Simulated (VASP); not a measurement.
# TiAu (Pmma) in VASP: a series of runs

Runs on TiAu. Level: PBEsol. Tasks: single point.

Everything below comes from runs of VASP 6.6.1. Logs are shortened: lines on timing, memory, paths and dates and some standing lists are left out, and cuts for length are marked.

## Step 1: The cell of the first run

The structure is orthorhombic, space group Pmma (No. 51). Conventional cell: a = 4.615 Å, b = 2.955 Å, c = 4.948 Å, α = 90.00°, β = 90.00°, γ = 90.00°. Within 3.7 Å of Ti (site symmetry mm2) lie 8 Au at 2.83 to 2.90 Å and 4 Ti at 2.91 to 2.96 Å. Au (site symmetry mm2) has 8 Ti at 2.83 to 2.90 Å and 4 Au at 2.89 to 2.96 Å within 3.7 Å.

## Step 2: Single point, PBEsol

INCAR reads:

```
  PREC = Accurate
  ENCUT = 520
  EDIFF = 1E-7
  ISMEAR = 0
  SIGMA = 0.01
  LREAL = False
  LASPH = True
  NELM = 60
  ALGO = Normal
  ISIF = 2
  LWAVE = False
  LCHARG = False
  GGA = PS
  NBANDS = 31
```

KPOINTS reads:

```
regular mesh
0
Gamma
  6 9 5
```

POSCAR reads:

```
TiAu
1.0
    4.6150710000      0.0000000000      0.0000000000
    0.0000000000      2.9551940000      0.0000000000
    0.0000000000      0.0000000000      4.9475130000
Ti Au
2 2
Direct
    0.2500000000      0.0000000000      0.8201910000
    0.7500000000      0.0000000000      0.1798090000
    0.2500000000      0.5000000000      0.3241100000
    0.7500000000      0.5000000000      0.6758900000
```

Potentials or basis: VASP PAW PBE potentials, release 64 (Ti_sv, Au).

The run is started by

```bash
cat potpaw_PBE.64/Ti_sv/POTCAR potpaw_PBE.64/Au/POTCAR > POTCAR
mpirun -np 1 vasp_std > vasp.out
```

OUTCAR:

```text
PREC = Accurate
   ENCUT = 520
   EDIFF = 1E-7
   ISMEAR = 0
   LREAL = False
   LASPH = True
   NELM = 60
   ISIF = 2
   GGA = PS

 ion  position               nearest neighbor table
   1  0.250  0.000  0.820-   4 2.83   4 2.83   4 2.83   4 2.83   3 2.86   3 2.86   3 2.90   3 2.90
                             2 2.91   2 2.91
   2  0.750  0.000  0.180-   3 2.83   3 2.83   3 2.83   3 2.83   4 2.86   4 2.86   4 2.90   4 2.90
                             1 2.91   1 2.91
   3  0.250  0.500  0.324-   2 2.83   2 2.83   2 2.83   2 2.83   1 2.86   1 2.86   4 2.89   4 2.89
                             1 2.90   1 2.90
   4  0.750  0.500  0.676-   1 2.83   1 2.83   1 2.83   1 2.83   2 2.86   2 2.86   3 2.89   3 2.89
                             2 2.90   2 2.90

  LATTYP: Found a simple orthorhombic cell.
 ALAT       =     2.9551940000
 B/A-ratio  =     1.5616812297
 C/A-ratio  =     1.6741753672

  Lattice vectors:

 A1 = (   0.0000000000,  -2.9551940000,   0.0000000000)
 A2 = (   4.6150710000,   0.0000000000,   0.0000000000)
 A3 = (   0.0000000000,   0.0000000000,   4.9475130000)

Analysis of symmetry for initial positions (statically):
=====================================================================
 Subroutine PRICEL returns:
 Original cell was already a primitive cell.

 Routine SETGRP: Setting up the symmetry group for a
 simple orthorhombic supercell.

 Subroutine GETGRP returns: Found  8 space group operations
 (whereof  4 operations were pure point group operations)
 out of a pool of  8 trial point group operations.

The static configuration has the point symmetry C_2h.
 The point group associated with its full space group is D_2h.

Analysis of symmetry for dynamics (positions and initial velocities):
=====================================================================
 Subroutine PRICEL returns:
 Original cell was already a primitive cell.

 Routine SETGRP: Setting up the symmetry group for a
 simple orthorhombic supercell.

 Subroutine GETGRP returns: Found  8 space group operations
 (whereof  4 operations were pure point group operations)
 out of a pool of  8 trial point group operations.

The dynamic configuration has the point symmetry C_2h.
 The point group associated with its full space group is D_2h.

 Subroutine INISYM returns: Found  8 space group operations
 (whereof  4 operations are pure point group operations),
 and found     1 'primitive' translations

----------------------------------------------------------------------------------------

                                     Primitive cell

  volume of cell :      67.4763

  direct lattice vectors                    reciprocal lattice vectors
     4.615071000  0.000000000  0.000000000     0.216681390  0.000000000  0.000000000
     0.000000000  2.955194000  0.000000000     0.000000000  0.338387260  0.000000000
     0.000000000  0.000000000  4.947513000     0.000000000  0.000000000  0.202121753

  length of vectors
     4.615071000  2.955194000  4.947513000     0.216681390  0.338387260  0.202121753

  position of ions in fractional coordinates (direct lattice)
     0.250000000  0.000000000  0.820191000
     0.750000000  0.000000000  0.179809000
     0.250000000  0.500000000  0.324110000
     0.750000000  0.500000000  0.675890000

  ion indices of the primitive-cell ions
   primitive index   ion index
                 1           1
                 2           2
                 3           3
                 4           4

----------------------------------------------------------------------------------------

 KPOINTS: regular mesh

Automatic generation of k-mesh.
 Grid dimensions read from file:
 generate k-points for:    6    9    5

 Generating k-lattice:

  Cartesian coordinates                     Fractional coordinates (reciprocal lattice)
     0.036113565  0.000000000  0.000000000     0.166666667  0.000000000  0.000000000
     0.000000000  0.037598584  0.000000000     0.000000000  0.111111111  0.000000000
     0.000000000  0.000000000  0.040424351     0.000000000  0.000000000  0.200000000

  Length of vectors
     0.036113565  0.037598584  0.040424351

  Shift w.r.t. Gamma in fractional coordinates (k-lattice)
     0.000000000  0.000000000  0.000000000

 Subroutine IBZKPT returns following result:
 ===========================================

 Found     60 irreducible k-points:

 Following reciprocal coordinates:
            Coordinates               Weight
  0.000000  0.000000  0.000000      1.000000
  0.166667  0.000000  0.000000      2.000000
  0.333333  0.000000  0.000000      2.000000
  0.500000  0.000000  0.000000      1.000000
  0.000000  0.111111  0.000000      2.000000
  0.166667  0.111111  0.000000      4.000000
[... 16 lines left out ...]
  0.333333  0.000000  0.200000      4.000000
  0.500000  0.000000  0.200000      2.000000
 [... further k-points ...]
   k-points           NKPTS =     60   k-points in BZ     NKDIM =     60   number of bands    NBANDS=     31
   number of dos      NEDOS =    301   number of ions     NIONS =      4
   total plane-waves  NPLWV =  34560
   dimension x,y,z NGX =    36 NGY =   24 NGZ =   40
   dimension x,y,z NGXF=    72 NGYF=   48 NGZF=   80
   ions per type =               2   2
   NGX,Y,Z   is equivalent  to a cutoff of  12.97, 13.50, 13.44 a.u.
   NGXF,Y,Z  is equivalent  to a cutoff of  25.94, 27.00, 26.88 a.u.
 SYSTEM =  unknown system
   PREC   = accura    normal or accurate (medium, high low for compatibility)
   ISTART =      0    job   : 0-new  1-cont  2-samecut
   ICHARG =      2    charge: 1-file 2-atom 10-const
   ISPIN  =      1    spin polarized calculation?
   LNONCOLLINEAR =      F non collinear calculations
   LSORBIT =      F    spin-orbit coupling
   LASPH  =      T    aspherical Exc in radial PAW
   ENCUT  =  520.0 eV  38.22 Ry    6.18 a.u.   8.58  5.49  9.20*2*pi/ulx,y,z
   NELM   =     60;   NELMIN=  2; NELMDL= -5     # of ELM steps
   EDIFF  = 0.1E-06   stopping-criterion for ELM
   LREAL  =      F    real-space projection
   EDIFFG = 0.1E-05   stopping-criterion for IOM
   NSW    =      0    number of steps for IOM
   IBRION =     -1    ionic relax: 0-MD 1-quasi-New 2-CG
   NFREE  =      0    steps in history (QN), initial steepest desc. (CG)
   ISIF   =      2    stress and relaxation
   ISYM   =      2    0-nonsym 1-usesym 2-fastsym
   POTIM  = 0.5000    time-step for ionic-motion
   TEBEG  =    0.0;   TEEND  =   0.0 temperature during run
   PSTRESS=    0.0 pullay stress
   NELECT =      46.0000    total number of electrons
   NUPDOWN=      -1.0000    fix difference up-down
   EMIN   =  10.00;   EMAX   =-10.00  energy-range for DOS
   EFERMI =   0.00;   METHOD = LEGACY
   ISMEAR =     0;   SIGMA  =   0.01  broadening in eV -4-tet -1-fermi 0-gaus
   EFERMI_NEDOS =   21; number of points for ismear=-14 and -15
   IALGO  =     38    algorithm
   IMIX   =      4    mixing-type and parameters
     AMIX     =   0.40;   BMIX     =  1.00
     AMIX_MAG =   1.60;   BMIX_MAG =  1.00
  volume/ion in A,a.u.               =      16.87       113.84
  Fermi-wavevector in a.u.,A,eV,Ry     =   1.440822  2.722759 28.245260  2.075968
  Thomas-Fermi vector in A             =   2.559523
   LORBIT       =      0    0 simple, 1 ext, 2 COOP (PROOUT), +10 PAW based schemes
   GGA     = PS    functional components
   LHFCALC =     F    Hartree Fock is set to
   AEXX    =    0.0000 exact exchange contribution
   IVDW    =     0    specifies the selected vdW correction
   LEPSILON=     F    determine dielectric tensor
   LRPA    =     F    only Hartree local field effects (RPA)
 non-spin polarized calculation
 Gauss-broadening in eV      SIGMA  =   0.01
  energy-cutoff  :      520.00
  volume of cell :       67.48
 maximum number of plane-waves:      1835
 NGX is ok and might be reduce to    36
   NGX = 17   NGY = 11   NGZ = 19

 number of electron      46.0000003 magnetization

 Free energy of the ion-electron system (eV)
  ---------------------------------------------------
  ext. energy  EPLUGINS =         0.00000000
  ---------------------------------------------------
  free energy    TOTEN  =       -26.15444505 eV

  energy without entropy =      -26.15391758  energy(sigma->0) =      -26.15418132

 E-fermi :   9.3087     XC(G=0): -12.3734

 val. band max:        9.3047920853   @ k =   0.3333   0.2222   0.0000
 cond. band min:       9.3134304142   @ k =   0.0000   0.2222   0.0000
 fundamental gap:      0.0086383289
 Fermi energy:         9.3087472534

 k-point     1 :       0.0000    0.0000    0.0000
  band No.  band energies     occupation
      1     -47.6447      2.00000
      2     -47.6031      2.00000
      3     -24.0915      2.00000
      4     -24.0834      2.00000
      5     -23.9755      2.00000
      6     -23.8722      2.00000
[... 23 lines left out ...]
     30      11.7666      0.00000
     31      12.1355      0.00000

 k-point     2 :       0.1667    0.0000    0.0000
  band No.  band energies     occupation
      1     -47.6419      2.00000
      2     -47.6059      2.00000
      3     -24.0931      2.00000
      4     -24.0904      2.00000
      5     -23.9634      2.00000
      6     -23.8783      2.00000
[... 23 lines left out ...]
     30      11.6648      0.00000
     31      11.8546      0.00000

 k-point     3 :       0.3333    0.0000    0.0000
  band No.  band energies     occupation
      1     -47.6341      2.00000
      2     -47.6133      2.00000
      3     -24.1000      2.00000
      4     -24.0975      2.00000
      5     -23.9389      2.00000
      6     -23.8939      2.00000
[... 23 lines left out ...]
     30      11.5671      0.00000
     31      11.6734      0.00000

 k-point     4 :       0.5000    0.0000    0.0000
  band No.  band energies     occupation
      1     -47.6237      2.00000
      2     -47.6237      2.00000
      3     -24.1017      2.00000
      4     -24.1017      2.00000
      5     -23.9147      2.00000
      6     -23.9147      2.00000
[... 635 lines left out ...]
     30      11.5162      0.00000
     31      11.6575      0.00000

 k-point    23 :       0.3333    0.0000    0.2000
  band No.  band energies     occupation
      1     -47.6339      2.00000
      2     -47.6134      2.00000
      3     -24.1065      2.00000
      4     -24.0979      2.00000
      5     -23.9378      2.00000
      6     -23.8916      2.00000
[... 23 lines left out ...]
     30      11.4528      0.00000
     31      11.6103      0.00000

 k-point    24 :       0.5000    0.0000    0.2000
  band No.  band energies     occupation
      1     -47.6236      2.00000
      2     -47.6236      2.00000
      3     -24.1066      2.00000
      4     -24.1066      2.00000
      5     -23.9115      2.00000
      6     -23.9115      2.00000
[... 23 lines left out ...]
     30      11.5367      0.00000
     31      11.7243      0.00000

 [... further k-points ...]

------------------------ aborting loop because EDIFF is reached ----------------------------------------

  FORCE on cell =-STRESS in cart. coord.  units (eV):
  Direction    XX          YY          ZZ          XY          YZ          ZX
  --------------------------------------------------------------------------------------
  -------------------------------------------------------------------------------------
  Total       -2.1365296     -3.5709092     -2.1576406      0.0000000      0.0000000      0.0000000
  in kB      -50.7303851    -84.7887161    -51.2316510      0.0000000      0.0000000      0.0000000
  external PRESSURE =     -62.2502507 kB  Pullay stress =       0.0000000 kB

 VOLUME and BASIS-vectors are now :
 -----------------------------------------------------------------------------
  energy-cutoff  :      520.00
  volume of cell :       67.48
      direct lattice vectors                 reciprocal lattice vectors
     4.615071000  0.000000000  0.000000000     0.216681390  0.000000000  0.000000000
     0.000000000  2.955194000  0.000000000     0.000000000  0.338387260  0.000000000
     0.000000000  0.000000000  4.947513000     0.000000000  0.000000000  0.202121753

 POSITION                                       TOTAL-FORCE (eV/Angst)
 -----------------------------------------------------------------------------------
      1.15377      0.00000      4.05791        -0.000000     -0.000000     -0.339556
      3.46130      0.00000      0.88961        -0.000000     -0.000000      0.339556
      1.15377      1.47760      1.60354         0.000000      0.000000     -0.133814
      3.46130      1.47760      3.34397        -0.000000     -0.000000      0.133814
 -----------------------------------------------------------------------------------
    total drift:                                0.000000      0.000000     -0.000000

  FREE ENERGIE OF THE ION-ELECTRON SYSTEM (eV)
  ---------------------------------------------------
  free  energy   TOTEN  =       -26.1544450501 eV

  energy  without entropy=      -26.1539175814  energy(sigma->0) =      -26.15418132
```

Run time: 90 s. Hardware: 1 thread of Intel Xeon Platinum 8375C at 2.90GHz (Ice Lake), shared host; peak memory 0.25 GiB.

Results:

| Quantity | Value |
| --- | --- |
| Free energy | -26.1544 eV |
| Pressure | -6.2 GPa |
| Largest force | 0.340 eV/Å |
| Band gap on the k mesh | zero (band 23 reaches 9.91 eV, above the bottom of band 24 at 8.76 eV) |

Forces in eV/Å, atoms in the order of the input:
```
Ti   0.000  0.000 -0.340
Ti   0.000  0.000  0.340
Au   0.000  0.000 -0.134
Au   0.000  0.000  0.134
```

Stress tensor (GPa, compression positive):
```
-5.07  0.00  0.00
 0.00 -8.48  0.00
 0.00  0.00 -5.12
```

Levels at points of the mesh, in eV from the Fermi level:
```tsv
k point	band 19	band 20	band 21	band 22	band 23	band 24	band 25	band 26	band 27	band 28
(0.00, 0.00, 0.00)	-3.78	-2.83	-1.26	-0.36	-0.23	0.04	0.04	1.72	1.95	2.02
(0.50, 0.00, 0.00)	-3.78	-3.78	-0.56	-0.56	0.15	0.15	0.48	0.48	1.66	1.66
```

Caveat: the PAW data sets were made with another functional, which shifts forces and pressure a little; spin-orbit coupling is left out, which moves the levels of the heavy elements.

## Step 3: Single point, PBEsol

INCAR reads:

```
SYSTEM = TiAu
PREC = Accurate ; ENCUT = 520
EDIFF = 1E-6 ; ISMEAR = 0
SIGMA = 0.01 ; LREAL = .False.
LASPH = .True. ; NELM = 100
ALGO = Normal ; ISIF = 2
LWAVE = .False. ; LCHARG = .False.
GGA = PS ; NBANDS = 31
```

KPOINTS reads:

```
regular mesh
0
Gamma
  6 9 5
  0 0 0
```

POSCAR is that of step 2.

Potentials or basis: VASP PAW PBE potentials, release 64 (Ti_sv, Au).

The run is started by

```bash
cat potpaw_PBE.64/Ti_sv/POTCAR potpaw_PBE.64/Au/POTCAR > POTCAR
mpirun -np 1 vasp_std > vasp.out
```

Run time: 92 s. Hardware: 1 thread of Intel Xeon Platinum 8375C at 2.90GHz (Ice Lake), shared host; peak memory 0.25 GiB.

Results (log left out):

```yaml
Free_energy: -26.1544 eV
Pressure: -6.2 GPa
Largest_force: 0.340 eV/Å
Band_gap_on_the_k_mesh: zero (band 23 reaches 9.91 eV, above the bottom of band 24 at 8.76 eV)
```

Forces in eV/Å, atoms in the order of the input:
```
Ti   0.000  0.000 -0.340
Ti   0.000  0.000  0.340
Au   0.000  0.000 -0.134
Au   0.000  0.000  0.134
```

Stress tensor (GPa, compression positive):
```
-5.07  0.00  0.00
 0.00 -8.48  0.00
 0.00  0.00 -5.12
```

Levels at points of the mesh, in eV from the Fermi level:
| k point | band 19 | band 20 | band 21 | band 22 | band 23 | band 24 | band 25 | band 26 | band 27 | band 28 |
| --- | --- | --- | --- | --- | --- | --- | --- | --- | --- | --- |
| (0.00, 0.00, 0.00) | -3.78 | -2.83 | -1.26 | -0.36 | -0.23 | 0.04 | 0.04 | 1.72 | 1.95 | 2.02 |
| (0.50, 0.00, 0.00) | -3.78 | -3.78 | -0.56 | -0.56 | 0.15 | 0.15 | 0.48 | 0.48 | 1.66 | 1.66 |

Caveat: the PAW data sets were made with another functional, which shifts forces and pressure a little; spin-orbit coupling is left out, which moves the levels of the heavy elements.
